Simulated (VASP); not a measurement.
# Be: convergence, self-consistent run

Be, I4/mmm (no. 139), 1 atom in the cell. RevPBE; PAW potentials Be (PBE set). VASP 6.6.1.

Wanted: energy within 2 meV/atom; stress within 0.2 GPa.

What the run is for: all; Accuracy asked: standard.

POSCAR:
```
Be
1.0
   -1.2531209513      1.2531209513      1.2656521608
    1.2531209513     -1.2531209513      1.2656521608
    1.2531209513      1.2531209513     -1.2656521608
Be
1
Direct
    0.0000000000      0.0000000000      0.0000000000
```

The series start from Plane-wave cutoff (eV): 320; Smearing width (eV): 0.1; k-point mesh: 20 × 20 × 20; Precision mode (PREC): Accurate; Electronic threshold (eV): 1e-6; Bands in all (NBANDS): 10; Aspherical gradient terms in the spheres (LASPH): yes; Electronic algorithm: ALGO=Normal; Density mixing: defaults; Delay and inner steps: defaults. Each series keeps the choices made before it, and each single choice may use up half of a tolerance.

## Plane-wave cutoff (eV)

| Plane-wave cutoff (eV) | Energy less reference (meV/atom) | Stress, largest deviation (GPa) | SCF iterations | Time (s) |
|---|---|---|---|---|
| 200 | 17.3 | 1.60 | 9 | 6.0 |
| 250 | 2.3 | 0.09 | 10 | 8.0 |
| 290 | 1.8 | 0.05 | 10 | 8.0 |
| 320 | 1.7 | 0.04 | 10 | 12 |
| 380 | 1.1 | 0.02 | 10 | 12 |
| 440 | 0.4 | 0.03 | 10 | 14 |
| 520 | 0.1 | 0.01 | 10 | 15 |
| 650 (reference) | 0.0 | 0.00 | 10 | 22 |

Chosen: 440, the loosest value from which every tighter one stays within half of the tolerance.

## Smearing width (eV)

| Smearing width (eV) | Energy less reference (meV/atom) | Stress, largest deviation (GPa) | SCF iterations | Time (s) |
|---|---|---|---|---|
| 0.4 | -0.3 | 0.22 | 10 | 15 |
| 0.3 | -0.3 | 0.26 | 10 | 14 |
| 0.2 | -0.2 | 0.20 | 10 | 14 |
| 0.15 | -0.1 | 0.14 | 10 | 14 |
| 0.1 | 0.0 | 0.07 | 10 | 14 |
| 0.05 (reference) | 0.0 | 0.00 | 10 | 14 |

Chosen: 0.1.

These runs use the 20 × 20 × 20 mesh.

## k-point mesh

| k-point mesh | Energy less reference (meV/atom) | Stress, largest deviation (GPa) | SCF iterations | Time (s) |
|---|---|---|---|---|
| 6 × 6 × 6 | 0.9 | 2.86 | 10 | 1.3 |
| 8 × 8 × 8 | -12.4 | 1.34 | 10 | 1.9 |
| 11 × 11 × 11 | 6.9 | 2.02 | 10 | 3.4 |
| 13 × 13 × 13 | -3.7 | 1.96 | 10 | 4.8 |
| 17 × 17 × 17 | 3.0 | 0.43 | 10 | 9.5 |
| 20 × 20 × 20 | -1.2 | 1.64 | 10 | 14 |
| 24 × 24 × 24 | 0.2 | 0.86 | 10 | 23 |
| 29 × 29 × 29 (reference) | 0.0 | 0.00 | 10 | 38 |

Chosen: 29 × 29 × 29; the next looser run is off by more than half of the tolerance, so convergence isn't shown beyond this value.

## Precision mode (PREC)

| Precision mode (PREC) | Energy less reference (meV/atom) | Stress, largest deviation (GPa) | SCF iterations | Time (s) |
|---|---|---|---|---|
| Low | 0.0 | 0.00 | 10 | 23 |
| Normal | 0.0 | 0.00 | 10 | 23 |
| Accurate (reference) | 0.0 | 0.00 | 10 | 38 |

Chosen: Low.

## Electronic threshold (eV)

| Electronic threshold (eV) | Energy less reference (meV/atom) | Stress, largest deviation (GPa) | SCF iterations | Time (s) |
|---|---|---|---|---|
| 0.001 | 0.0 | 0.01 | 8 | 17 |
| 0.0001 | 0.0 | 0.01 | 8 | 17 |
| 1e-5 | 0.0 | 0.00 | 9 | 19 |
| 1e-6 | 0.0 | 0.00 | 10 | 23 |
| 1e-7 | 0.0 | 0.00 | 10 | 22 |
| 1e-8 (reference) | 0.0 | 0.00 | 12 | 23 |

Chosen: 0.001.

## Bands in all (NBANDS)

| Bands in all (NBANDS) | Energy less reference (meV/atom) | Stress, largest deviation (GPa) | SCF iterations | Time (s) |
|---|---|---|---|---|
| 2 | 0.0 | 0.01 | 8 | 3.5 |
| 3 | 0.0 | 0.00 | 8 | 4.8 |
| 5 | 0.0 | 0.00 | 8 | 8.0 |
| 7 | 0.0 | 0.00 | 8 | 12 |
| 10 | 0.0 | 0.00 | 8 | 17 |
| 19 (reference) | 0.0 | 0.00 | 8 | 30 |

Chosen: 2.

## Aspherical gradient terms in the spheres (LASPH)

| Aspherical gradient terms in the spheres (LASPH) | Energy less reference (meV/atom) | Stress, largest deviation (GPa) | SCF iterations | Time (s) |
|---|---|---|---|---|
| yes | 0.0 | 0.00 | 8 | 3.5 |
| no | 0.0 | 0.00 | 8 | 3.2 |

Chosen: yes; no other choice that stays within half of the tolerance saves 30 % of the time.

## Electronic algorithm

| Electronic algorithm | Energy less reference (meV/atom) | Stress, largest deviation (GPa) | SCF iterations | Time (s) |
|---|---|---|---|---|
| ALGO=Normal | 0.0 | 0.00 | 8 | 3.5 |
| ALGO=Fast | 0.0 | 0.02 | 8 | 3.5 |
| ALGO=VeryFast | 1.6 | 0.12 | 15 | 5.4 |
| ALGO=All ISEARCH=1 | 0.0 | 0.01 | 7 | 3.4 |
| ALGO=All ISEARCH=0 | 0.0 | 0.01 | 7 | 3.4 |
| ALGO=Damped TIME=0.4 | 2.8 | 0.28 | 13 | 5.3 |
| ALGO=Damped TIME=0.1 | 3.6 | 0.49 | 20 | 7.0 |
| ALGO=Old Fast | 0.0 | 0.01 | 8 | 3.5 |

Chosen: ALGO=Normal.

All of these runs have EDIFF = 0.001, as chosen above.

## Density mixing

| Density mixing | Energy less reference (meV/atom) | Stress, largest deviation (GPa) | SCF iterations | Time (s) |
|---|---|---|---|---|
| defaults | 0.0 | 0.00 | 8 | 3.5 |
| BMIX=0.5 | 0.0 | 0.00 | 8 | 3.3 |
| AMIX=0.6 | 0.0 | 0.01 | 8 | 3.2 |
| WC=0 | 0.0 | 0.01 | 8 | 3.3 |
| INIMIX=0 | 0.0 | 0.00 | 8 | 3.4 |
| AMIX=0.8 | 0.0 | 0.00 | 8 | 3.3 |
| MAXMIX=-10 | 0.0 | 0.00 | 8 | 3.3 |

Chosen: defaults.

## Delay and inner steps

| Delay and inner steps | Energy less reference (meV/atom) | Stress, largest deviation (GPa) | SCF iterations | Time (s) |
|---|---|---|---|---|
| defaults | 0.0 | 0.00 | 8 | 3.5 |
| NELMDL=-2 | 0.0 | 0.00 | 6 | 2.9 |
| NELMDL=-8 | 0.0 | 0.00 | 11 | 4.1 |
| NELMDL=-12 | 0.0 | 0.00 | 15 | 4.9 |
| NRMM=2 | 0.0 | 0.00 | 8 | 3.4 |
| NRMM=6 | 0.0 | 0.00 | 8 | 3.6 |
| WEIMIN=0.001 | 0.0 | 0.00 | 8 | 3.6 |

Chosen: defaults.

## All choices together

| Input | Energy less reference (meV/atom) | Stress, largest deviation (GPa) | Time (s) |
|---|---|---|---|
| the program's defaults (naive) | -10.2 | 1.85 | 0.7 |
| chosen settings | 0.4 | 0.05 | 3.5 |
| reference settings throughout | 0.0 | 0.00 | 121 |

The chosen settings stay within the tolerance of the reference run, but the reference itself isn't shown to be converged in: k-point mesh.

Values of the reference run: Stress: 0.2383, 0, 0, 0, 0.2383, 0, 0, 0, 1.431 GPa.

## The input

INCAR:
```
SYSTEM = Be
ALGO = Normal ; EDIFF = 0.001
ENCUT = 440 ; GGA = RE
GGA_COMPAT = .False. ; ISIF = 2
ISMEAR = 1 ; LASPH = .True.
LCHARG = .False. ; LREAL = .False.
LWAVE = .False. ; NBANDS = 2
NELM = 120 ; PREC = Low
SIGMA = 0.1
```

KPOINTS:
```
Automatic mesh
0
Gamma
  29 29 29
  0 0 0
```

Commands:
```
cat potpaw_PBE.64/Be/POTCAR > POTCAR
mpirun -np 1 vasp_std > vasp.out
```

The chosen input took VASP 6.6.1 3.5 s on 1 core (AMD EPYC 9R45 (Zen 5)), a shared host.

## An input that fails: smearing far too wide

It runs to its end, but against the unchanged starting input it is off by 1.4 meV/atom in the energy, 2.08 GPa in the stress.

Changes against the starting input:
```
- ISMEAR = 1
- SIGMA = 0.1
- NELM = 120
+ ISMEAR = 0
+ SIGMA = 1.0
+ NELM = 67
```
